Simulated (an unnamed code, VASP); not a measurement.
# Cross-check of InP between VASP and the unnamed code

Wanted: the spread between two codes on one cell, functional and k mesh. Of the first pair: The structure shown is the start of the unnamed-code relaxation below; VASP solves that cell, so the two are compared at the walk's first step.

Main program and level: unnamed code; plane waves, with VASP 6.6.1 beside it; LDA.

## (1) Starting point

Symmetry: R3m, No. 160, trigonal system. Conventional cell: a = 4.079 Å, b = 4.079 Å, c = 10.093 Å, α = 90.00°, β = 90.00°, γ = 120.00°. Nearest to P lie 4 In at 2.50 to 2.52 Å. Nearest to In lie 4 P at 2.50 to 2.52 Å. Farther neighbours are not listed.

## (2) the unnamed code: relaxation, LDA

The unnamed code runs on its PAW soft_1 files.

The two programs are compared at the cell with which this relaxation starts, whose forces are those of its first step.

input.yaml reads:

```yaml
crystal:
  lattice:
    - [0.0194232709, 2.9037789937, 2.9037789937]
    - [2.9037789937, 0.0194232709, 2.9037789937]
    - [2.9037789937, 2.9037789937, 0.0194232709]
  atoms:
    - { symbol: P, position: [0.75, 0.75, 0.75] }
    - { symbol: In, position: [0.0, 0.0, 0.0] }
  conventional_axes: [[-1, 1, 0], [0, -1, 1], [1, 1, 1]]
kpoints:
  mp_grid: { grid: [20, 20, 20] }
hamiltonian:
  xc: lda
  pseudopotentials: { kind: paw, paw: { folder: soft_1 }, xc_functional: pbe }
scf:
  occupations: { method: gaussian, width: 0.02 }
output:
  forces: true
  stress: true
  eigenvalues: true
relax:
  adjacent_minimum: "off"
  f_tol: 0.001
  max_steps: 60
  cell: { stress_tol: 0.01, fix: [a, b, gamma] }
```

Command:

```bash
> dft run input.yaml --threads 4 --pin off --max-ram 10240MiB --backend cpu --events-out ev --progress --plain --runs-dir out
```

Numbers of over 12 decimals in the logs are rounded to 6 here.

The program printed:

```text
Engine: dft, aarch64-unknown-linux-gnu
Pseudopotentials: kind: paw
Pseudopotential: P, paw, valence charge 5, recommended cutoff 420 eV (normal), soft_1/P.paw
Pseudopotential: In, paw, valence charge 13, recommended cutoff 420 eV (normal), soft_1/In.paw
Functional definition: SPW92
  exchange = slater_x
  correlation = pw_c
Crystal: 2 atoms, lattice volume = 48.478 Å³
Basis set: ecut = 420 eV, 941 PW (Γ)
Bands: 13, of which v1, the nominal top of the filled ones, is band 9 counted from 1 (8 counted from 0)
Symmetry: 6 space group operations
Space group: R3m (ITA 160), of the structure as read, at distance tolerance 3.6e-5 Å
k-points: 781 of 8000 (time reversal used)
Non-local potential: P, projectors of the file, l = 0: 2, l = 1: 2, l = 2: 1
Non-local potential: In, projectors of the file, l = 0: 2, l = 1: 2, l = 2: 2, l = 3: 1
PAW form: soft (Blöchl's): semilocal exchange-correlation on the pseudo side does not see the compensation charge
PAW frozen core: P, regenerated for the run's functional, and the local potential with it (the file was generated under x = pbe(κ = 0.804, μ = 0.219515), c = pbe(β = 0.066725))
PAW frozen core: In, regenerated for the run's functional, and the local potential with it (the file was generated under x = pbe(κ = 0.804, μ = 0.219515), c = pbe(β = 0.066725))
PAW one-centre angular grid: P, 110 points (default); XC on 64 Gauss nodes
PAW one-centre angular grid: In, 590 points (default); XC on 64 Gauss nodes
Initial density: superposition of atomic densities (chi_scale 0.1, normalization cell, long waves kept (reshape's long-wave potential 0.00 eV rms))
Initial wavefunctions: pseudopotential atomic-orbital guess
Functional: x = slater, c = lda
SCF iter   1: F=—  HF=-6183.867269 eV  |F-HF|=—  |Δ(HF+E_count)|=         —  Δρ=3.39e-2  dr2=8.17e-1  ethr=3.10e-3  ⟨swp⟩=6.4  Hψ=70214  notcnv=0
preconditioner: auto → none  [insulator: Δε(μ)=1.006 eV  Ē_g=14.528 eV  σ=0.020 eV  W_gap=1.00  n_scr=14 (ndim 8)  ℏωp=22.6 eV  f_vac=0.000  D(μ)=0.00/eV (n_scr^D=0)  ε∞_Penn≈3.4]
SCF iter   2: F=—  HF=-6183.621173 eV  |F-HF|=—  |Δ(HF+E_count)|=   2.46e-1  Δρ=1.55e-2  dr2=9.04e-2  ethr=3.10e-3  ⟨swp⟩=3.5  Hψ=26717  notcnv=0
SCF iter   3: F=—  HF=-6183.601324 eV  |F-HF|=—  |Δ(HF+E_count)|=   1.98e-2  Δρ=5.89e-3  dr2=1.20e-2  ethr=5.02e-4  ⟨swp⟩=2.6  Hψ=17316  notcnv=0
SCF iter   4: F=—  HF=-6183.598834 eV  |F-HF|=—  |Δ(HF+E_count)|=   2.49e-3  Δρ=7.48e-4  dr2=1.31e-4  ethr=6.66e-5  ⟨swp⟩=3.1  Hψ=20225  notcnv=0
SCF iter   5: F=—  HF=-6183.598804 eV  |F-HF|=—  |Δ(HF+E_count)|=   2.99e-5  Δρ=1.41e-4  dr2=5.71e-6  ethr=7.30e-7  ⟨swp⟩=2.0  Hψ=17206  notcnv=0
SCF iter   6: F=—  HF=-6183.598802 eV  |F-HF|=—  |Δ(HF+E_count)|=   1.72e-6  Δρ=1.91e-5  dr2=1.57e-7  ethr=3.17e-8  ⟨swp⟩=3.0  Hψ=18722  notcnv=0
SCF iter   7: F=-6183.598802 eV  HF=-6183.598802 eV  |F-HF|=3.24e-9  |Δ(HF+E_count)|=   2.21e-8  Δρ=2.74e-6  dr2=4.29e-9  ethr=5.56e-10  ⟨swp⟩=7.1  Hψ=53483  notcnv=0
SCF 1 converged in 7 iterations: F = -6183.598802 eV  dr2 = 4.29e-9
  greatest PAW one-centre occupation: 0.982 electrons in one spin orbital (limit 2), on the In atom at site 1 (counted from 0), in its partial waves of l = 2
relax step   1: F+E_penalty+E_count = -6183.59880226 eV  Δ(F+E_penalty+E_count) = +0.000e0 eV  max|allowed force component| = 5.986e-2 eV/Å  Δτ_max = 0.0000 Å  P = +1.510 GPa  Ω = 48.478 Å³  fix = [a, b, gamma]  reactions: a +2.025, b +2.025 GPa  (7 SCF iters, dr2 threshold 1.00e-7 eV, accepted)
[...]
relax step   2: F+E_penalty+E_count = -6183.60022056 eV  Δ(F+E_penalty+E_count) = -1.418e-3 eV  max|allowed force component| = 7.150e-4 eV/Å  Δτ_max = 0.0101 Å  P = +0.942 GPa  Ω = 48.826 Å³  energy of the carried Pulay correction = -3.687e-5 eV  fix = [a, b, gamma]  reactions: a +1.475, b +1.475 GPa  (4 SCF iters, dr2 threshold 2.00e-7 eV, accepted)
[...]
relax step   3: F+E_penalty+E_count = -6183.60024122 eV  Δ(F+E_penalty+E_count) = -2.066e-5 eV  max|allowed force component| = 3.933e-4 eV/Å  Δτ_max = 0.0004 Å  P = +1.007 GPa  Ω = 48.784 Å³  energy of the carried Pulay correction = -3.244e-5 eV  fix = [a, b, gamma]  reactions: a +1.513, b +1.513 GPa  (3 SCF iters, dr2 threshold 3.99e-8 eV, accepted)
[...]
relax step   4: F+E_penalty+E_count = -6183.60027464 eV  Δ(F+E_penalty+E_count) = -3.342e-5 eV  max|allowed force component| = 4.166e-4 eV/Å  Δτ_max = 0.0000 Å  P = +1.008 GPa  Ω = 48.784 Å³  fix = [a, b, gamma]  reactions: a +1.514, b +1.514 GPa  stress off target by 3.45e-3 GPa on what of the cell is left free  SCF on the basis re-selected at this cell (its energy is not comparable with the rows above)  (6 SCF iters)
basis re-selected at this cell: Δ(F+E_penalty+E_count) = -3.342e-5 eV, ΔP = +0.001 GPa vs the last step (what re-selecting the basis moved, of the pressure what is left beyond the Pulay correction that the steps carried, after the strain that the cell walked since its last selection, with what the two solves' SCF thresholds leave and, on support functions, any second-order correction that the steps lacked; it is no m [...]
SCF converged after 6 iterations
Free energy (F): -6183.600275 eV
Harris-Foulkes:  -6183.600275 eV  (|F-HF|=4.55e-12)
Internal energy: -6183.600275 eV  (E = F + TS)
E sigma→0 (E₀):  -6183.600275 eV
Fermi energy:    7.520345 eV
--- Per-component energies (eV) ---
  E_band       = -50.548617
  E_kinetic    = 289.655893
  E_local      = -1316.809265  (includes V_loc(G=0)·N_el)
  E_nonlocal   = 363.995116
  E_hartree    = 526.292976
  E_xc         = -214.361733
  E_vxc        = -152.056747  (∫ρ·V_xc dr)
  E_paw        = -4599.261593  (= ΣΔE_a)
  E_vpaw       = -287.919646  (= ΣTr[D̂ρ^β])
  E_aug_tail   = 0.000083  (compensation charges beyond the density's cutoff)
  E_ewald      = -1233.513638
  E_core_change = 0.401886  (= ΣΔE_core)
  E_smearing   = -0.000000  (= −TS)
  E_closure    = -0.000000  (closes the sum)
  Σ components = -6183.600275   (vs F -6183.600275, Δ=0.00e0)
--- Forces (eV/Å), atoms counted from 1 ---
  atom   1  P      0.00041657     0.00041657     0.00041657
  atom   2  In    -0.00041656    -0.00041656    -0.00041656
  max |Σ_I F_I| component: 1.88e-8 eV/Å
--- Stress (GPa, compression-positive) ---
        1.007949      -0.505700      -0.505700
       -0.505700       1.007949      -0.505700
       -0.505700      -0.505700       1.007949
  P = ⅓ Tr σ = 1.0079 GPa (10.079 kbar)
--- Band table (eV; the first three rows and the last of 781) ---
  k-point 0: bands = [... 5 lower, -4.5970, 7.1005, 7.2183, 7.2183, 7.8219, 11.0260, 11.1974, 11.1974]
  k-point 1: bands = [... 5 lower, -4.5660, 6.7294, 7.0816, 7.1817, 8.1931, 11.0822, 11.1994, 11.2498]
  k-point 2: bands = [... 5 lower, -4.4741, 5.9917, 6.9797, 7.0809, 8.6142, 11.2288, 11.2691, 11.3916]
  k-point 780: bands = [... 5 lower, -2.7990, 1.1266, 6.2097, 6.2097, 8.7057, 11.9665, 11.9665, 14.1590]
--- Relaxed structure (3 steps of the walk, 3 accepted, 1 SCFs on fresh bases) ---
  F+E_penalty+E_count = -6183.60027464 eV   max|allowed force component| = 4.166e-4 eV/Å   (the final SCF, on the basis selected at the relaxed cell)
  cell:  # Å, volume = 48.7838 Å³
    - [0.031691, 2.916047, 2.916047]
    - [2.916047, 0.031691, 2.916047]
    - [2.916047, 2.916047, 0.031691]
  atoms:
    - { symbol: P, position: [0.750957, 0.750957, 0.750957] }
    - { symbol: In, position: [-0.000956543, -0.000956543, -0.000956543] }
```

Run time: 45 s. Hardware: 4 threads of Arm Neoverse V2, shared host; peak memory 0.87 GiB.

## (3) VASP: single point, LDA, start cell, pair 1

The same cell, functional (in two slightly different forms), mesh and smearing now go to VASP, with its own data sets.

Lines of VASP's logs that name or quote its potential files are left out.

INCAR reads:

```
SYSTEM = InP
PREC = Accurate
ENCUT = 400
EDIFF = 1E-06
NELM = 120
ISMEAR = 0
SIGMA = 0.02
LREAL = .FALSE.
ALGO = Normal
GGA = PW92
NBANDS = 15
LORBIT = 11
LWAVE = .FALSE.
LCHARG = .FALSE.
ISIF = 2
LASPH = .TRUE.
GGA_COMPAT = .FALSE.
EFERMI = MIDGAP
KPAR = 2
```

POSCAR reads:

```
InP
1.0
    0.0194230000      2.9037790000      2.9037790000
    2.9037790000      0.0194230000      2.9037790000
    2.9037790000      2.9037790000      0.0194230000
P In
1 1
Direct
    0.7500000429      0.7500000429      0.7500000429
    0.0000000000      0.0000000000      1.0000000000
```

KPOINTS reads:

```
Automatic mesh
0
Gamma
20 20 20
0 0 0
```

The projector-augmented-wave data sets are P and In_d (LDA family, release 64).

Command:

```bash
> mpirun -np 2 vasp_std
```

The program printed:

```text
[banner, memory and clock lines left out]
running    2 mpi-ranks, on    1 nodes
 distrk:  each k-point on    1 cores,    2 groups
 distr:  one band on    1 cores,    1 groups

 POSCAR found type information on POSCAR P In
 POSCAR found :  2 types and       2 ions
|                                                                             |
|               ----> ADVICE to this user running VASP <----                  |
|                                                                             |
|     You enforced a specific xc type in the INCAR file but a different       |
|     [... a line on the potential file left out ...]
|     I HOPE YOU KNOW WHAT YOU ARE DOING!                                     |
|                                                                             |

 LDA part: xc-table for (Slater(with rela. corr.)+PW92), standard interpolation
 POSCAR, INCAR and KPOINTS ok, starting setup
 FFT: planning ... GRIDC
 FFT: planning ... GRID_SOFT
 FFT: planning ... GRID
 WAVECAR not read
 entering main loop
       N       E                     dE             d eps       ncg     rms          rms(c)
DAV:   1     0.102766732611E+03    0.10277E+03   -0.73298E+03 23640   0.113E+03
DAV:   2    -0.323948843830E+01   -0.10601E+03   -0.10204E+03 25670   0.280E+02
DAV:   3    -0.993569599155E+01   -0.66962E+01   -0.66636E+01 30472   0.746E+01
DAV:   4    -0.101091355709E+02   -0.17344E+00   -0.17338E+00 29784   0.130E+01
DAV:   5    -0.101173739563E+02   -0.82384E-02   -0.82382E-02 35255   0.241E+00    0.617E+00
DAV:   6    -0.971319656146E+01    0.40418E+00   -0.61714E-01 37456   0.139E+01    0.368E+00
DAV:   7    -0.966771501514E+01    0.45482E-01   -0.16067E-01 33409   0.345E+00    0.121E+00
DAV:   8    -0.966250781057E+01    0.52072E-02   -0.14789E-02 30920   0.150E+00    0.428E-01
DAV:   9    -0.966225595093E+01    0.25186E-03   -0.11472E-03 32497   0.394E-01    0.196E-01
DAV:  10    -0.966228580773E+01   -0.29857E-04   -0.17045E-04 37228   0.176E-01    0.118E-01
DAV:  11    -0.966228839318E+01   -0.25855E-05   -0.36838E-05 36958   0.991E-02    0.769E-02
DAV:  12    -0.966228578936E+01    0.26038E-05   -0.58772E-06 29303   0.192E-02    0.126E-02
DAV:  13    -0.966228577308E+01    0.16282E-07   -0.47862E-07 18421   0.387E-03
   1 F= -.96622858E+01 E0= -.96622858E+01  d E =-.176472-138
```

OUTCAR, selected parts (step 3):

```text
ion  position               nearest neighbor table
   1  0.750  0.750  0.750-   2 2.50   2 2.50   2 2.50   2 2.52
   2  0.000  0.000  0.000-   1 2.50   1 2.50   1 2.50   1 2.52

  LATTYP: Found a trigonal (rhomboedric) cell.
 ALAT       =     4.1066095766
 COS(alpha) =     0.5066775353

 Subroutine GETGRP returns: Found  6 space group operations
 (whereof  6 operations were pure point group operations)

The static configuration has the point symmetry C_3v.

 Found    781 irreducible k-points:

   k-points           NKPTS =    781   k-points in BZ     NKDIM =    781   number of bands    NBANDS=     15

   dimension x,y,z NGX =    28 NGY =   28 NGZ =   28
   dimension x,y,z NGXF=    56 NGYF=   56 NGZF=   56

   ENCUT  =  400.0 eV  29.40 Ry    5.42 a.u.   6.70  6.70  6.70*2*pi/ulx,y,z

   NELECT =      18.0000    total number of electrons

 k-points in reciprocal lattice and weights: Automatic mesh
   0.00000000  0.00000000  0.00000000       0.000
   0.05000000  0.00000000 -0.00000000       0.001
   0.10000000  0.00000000 -0.00000000       0.001
   0.15000000  0.00000000  0.00000000       0.001
   0.20000000  0.00000000 -0.00000000       0.001
   0.25000000  0.00000000  0.00000000       0.001
   0.30000000  0.00000000  0.00000000       0.001
   0.35000000  0.00000000  0.00000000       0.001
   0.40000000 -0.00000000 -0.00000000       0.001
[...]
-0.45000000  0.50000000  0.45000000       0.001
   0.50000000  0.50000000  0.50000000       0.000

 average (electrostatic) potential at core
       1 -83.6282       2 -94.8706

 E-fermi :   5.7978

 k-point     1 :       0.0000    0.0000    0.0000
  band No.  band energies     occupation
    ...
      5      -8.6677      2.00000
      6      -6.3739      2.00000
      7       5.4146      2.00000
      8       5.4473      2.00000
      9       5.4473      2.00000
     10       6.1483      0.00000
     11       9.3122      0.00000
     12       9.4450      0.00000
     13       9.4450      0.00000
     14      13.9034      0.00000
    ...

 k-point     2 :       0.0500    0.0000   -0.0000
  band No.  band energies     occupation
    ...
      5      -8.6677      2.00000
      6      -6.3428      2.00000
      7       4.9865      2.00000
      8       5.3823      2.00000
      9       5.4102      2.00000
     10       6.5048      0.00000
     11       9.3653      0.00000
     12       9.4512      0.00000
     13       9.4993      0.00000
     14      14.0727      0.00000
    ...

 k-point     3 :       0.1000    0.0000   -0.0000
  band No.  band energies     occupation
    ...
      5      -8.6677      2.00000
      6      -6.2502      2.00000
      7       4.2450      2.00000
      8       5.2816      2.00000
      9       5.3079      2.00000
     10       6.9270      0.00000
     11       9.5004      0.00000
     12       9.5353      0.00000
     13       9.6466      0.00000
     14      14.3705      0.00000
    ...

  Total        0.4509154      0.4509154      0.4509154     -0.1559079     -0.1559079     -0.1559079
  in kB       14.9026767     14.9026767     14.9026767     -5.1527300     -5.1527300     -5.1527300
  external PRESSURE =      14.9026767 kB  Pullay stress =       0.0000000 kB

  energy-cutoff  :      400.00
  volume of cell :       48.48
      direct lattice vectors                 reciprocal lattice vectors
     0.019423000  2.903779000  2.903779000    -0.173926743  0.172771099  0.172771099
     2.903779000  0.019423000  2.903779000     0.172771099 -0.173926743  0.172771099
     2.903779000  2.903779000  0.019423000     0.172771099  0.172771099 -0.173926743

 POSITION                                       TOTAL-FORCE (eV/Angst)
 -----------------------------------------------------------------------------------
      4.37024      4.37024      4.37024         0.059508      0.059508      0.059508
      0.00000      0.00000      0.00000        -0.059508     -0.059508     -0.059508
 -----------------------------------------------------------------------------------
    total drift:                               -0.000082     -0.000082     -0.000082

  FREE ENERGIE OF THE ION-ELECTRON SYSTEM (eV)
  ---------------------------------------------------
  free  energy   TOTEN  =        -9.6622857731 eV

  energy  without entropy=       -9.6622857731  energy(sigma->0) =       -9.66228577

 total charge
# of ion       s       p       d       tot
------------------------------------------
    1        1.033   1.506   0.000   2.539
    2        0.849   0.824   9.902  11.575
--------------------------------------------------
tot          1.882   2.330   9.902  14.114

[... 3 further parts left out ...]
```

The run ends at a pressure of 1.49 GPa, with forces up to 0.10 eV/Å.

## (4) Comparison

Known differences besides the potentials themselves: the cutoff is 420 eV in the unnamed code and 400 eV in VASP; VASP's log shows a relativistic correction to its local exchange, the unnamed code's none. Total energies have different zeros and are not compared.

Forces (eV/Å; atoms numbered as in POSCAR):

```
atom         unnamed x, y, z            VASP x, y, z
  P1     0.060, 0.060, 0.060     0.060, 0.060, 0.060
 In2  -0.060, -0.060, -0.060  -0.060, -0.060, -0.060
```

The forces differ by 0.3 meV/Å r.m.s., which is 0.6 % of the r.m.s. force of 0.060 eV/Å (both taken over all components).

## (5) the unnamed code: relaxation, LDA

This run makes the geometry at which the two programs are then compared. The cell compared in this pair holds 48.78 Å³, against 48.48 Å³ for the pair before.

The structure compared here is the end of the unnamed-code relaxation.

This is the run of step 2 again, met here at its other cell.

## (6) VASP: single point, LDA, cell relaxed in part, pair 2

The same cell, functional (in two slightly different forms), mesh and smearing now go to VASP, with its own data sets.

Edit INCAR of step 3 so:

```diff
@@ -2,3 +2,3 @@
 PREC = Accurate
-ENCUT = 400
+ENCUT = 500
 EDIFF = 1E-06
```

POSCAR reads:

```
InP
1.0
    0.0316910230      2.9160467458      2.9160467458
    2.9160467458      0.0316910230      2.9160467458
    2.9160467458      2.9160467458      0.0316910230
P In
1 1
Direct
    0.7509565427      0.7509565427      0.7509565427
    0.9990434573      0.9990434573      0.9990434573
```

KPOINTS is that of step 3.

Command:

```bash
> mpirun -np 2 vasp_std
```

The program printed:

```text
[banner, memory and clock lines left out]
running    2 mpi-ranks, on    1 nodes
[...]
[... a notice as in an earlier step ...]

 LDA part: xc-table for (Slater(with rela. corr.)+PW92), standard interpolation
 POSCAR, INCAR and KPOINTS ok, starting setup
[...]
entering main loop
       N       E                     dE             d eps       ncg     rms          rms(c)
DAV:   1     0.110912649913E+03    0.11091E+03   -0.83204E+03 23607   0.131E+03
DAV:   2    -0.242065741228E+01   -0.11333E+03   -0.10878E+03 25789   0.307E+02
DAV:   3    -0.990518990073E+01   -0.74845E+01   -0.74453E+01 30318   0.796E+01
DAV:   4    -0.101055467249E+02   -0.20036E+00   -0.20028E+00 29465   0.141E+01
[...]
DAV:  11    -0.966399497959E+01   -0.30851E-05   -0.33366E-05 37091   0.924E-02    0.721E-02
DAV:  12    -0.966399246426E+01    0.25153E-05   -0.55729E-06 30038   0.202E-02    0.125E-02
DAV:  13    -0.966399244355E+01    0.20711E-07   -0.44018E-07 17882   0.384E-03
   1 F= -.96639924E+01 E0= -.96639924E+01  d E =-.580029-114
```

Parts of OUTCAR (step 6):

```text
  Total        0.3034932      0.3034932      0.3034932     -0.1547896     -0.1547896     -0.1547896
  in kB        9.9674464      9.9674464      9.9674464     -5.0836636     -5.0836636     -5.0836636
  external PRESSURE =       9.9674464 kB  Pullay stress =       0.0000000 kB

 POSITION                                       TOTAL-FORCE (eV/Angst)
 -----------------------------------------------------------------------------------
      4.40345      4.40345      4.40345         0.000243      0.000243      0.000243
      5.85818      5.85818      5.85818        -0.000243     -0.000243     -0.000243
 -----------------------------------------------------------------------------------
    total drift:                                0.000123      0.000123      0.000123

  FREE ENERGIE OF THE ION-ELECTRON SYSTEM (eV)
  ---------------------------------------------------
  free  energy   TOTEN  =        -9.6639924435 eV

  energy  without entropy=       -9.6639924435  energy(sigma->0) =       -9.66399244

[... 1 part as in an earlier step ...]

[... 2 further parts left out ...]
[key lines of the parts left out:]
E-fermi :   5.7197
```

The run ends at a pressure of 1.00 GPa, with forces up to 4.2e-4 eV/Å.

(Part 1 of 2 ends here.)

[Lines on the potential files, build, host, timing and source positions are cut from VASP's logs without a mark.]

[Logs are printed without paths, hosts, clocks, repeated set-up lines and the standing remarks that a program may print on its own settings, such as how far it seeks lower states.]

[Hosts, paths, dates, database ids (printed as entryN), source tags and the programs' standing remarks are cut or masked in the printed files.]

[VASP runs that did not converge can be left out without a line of their own.]
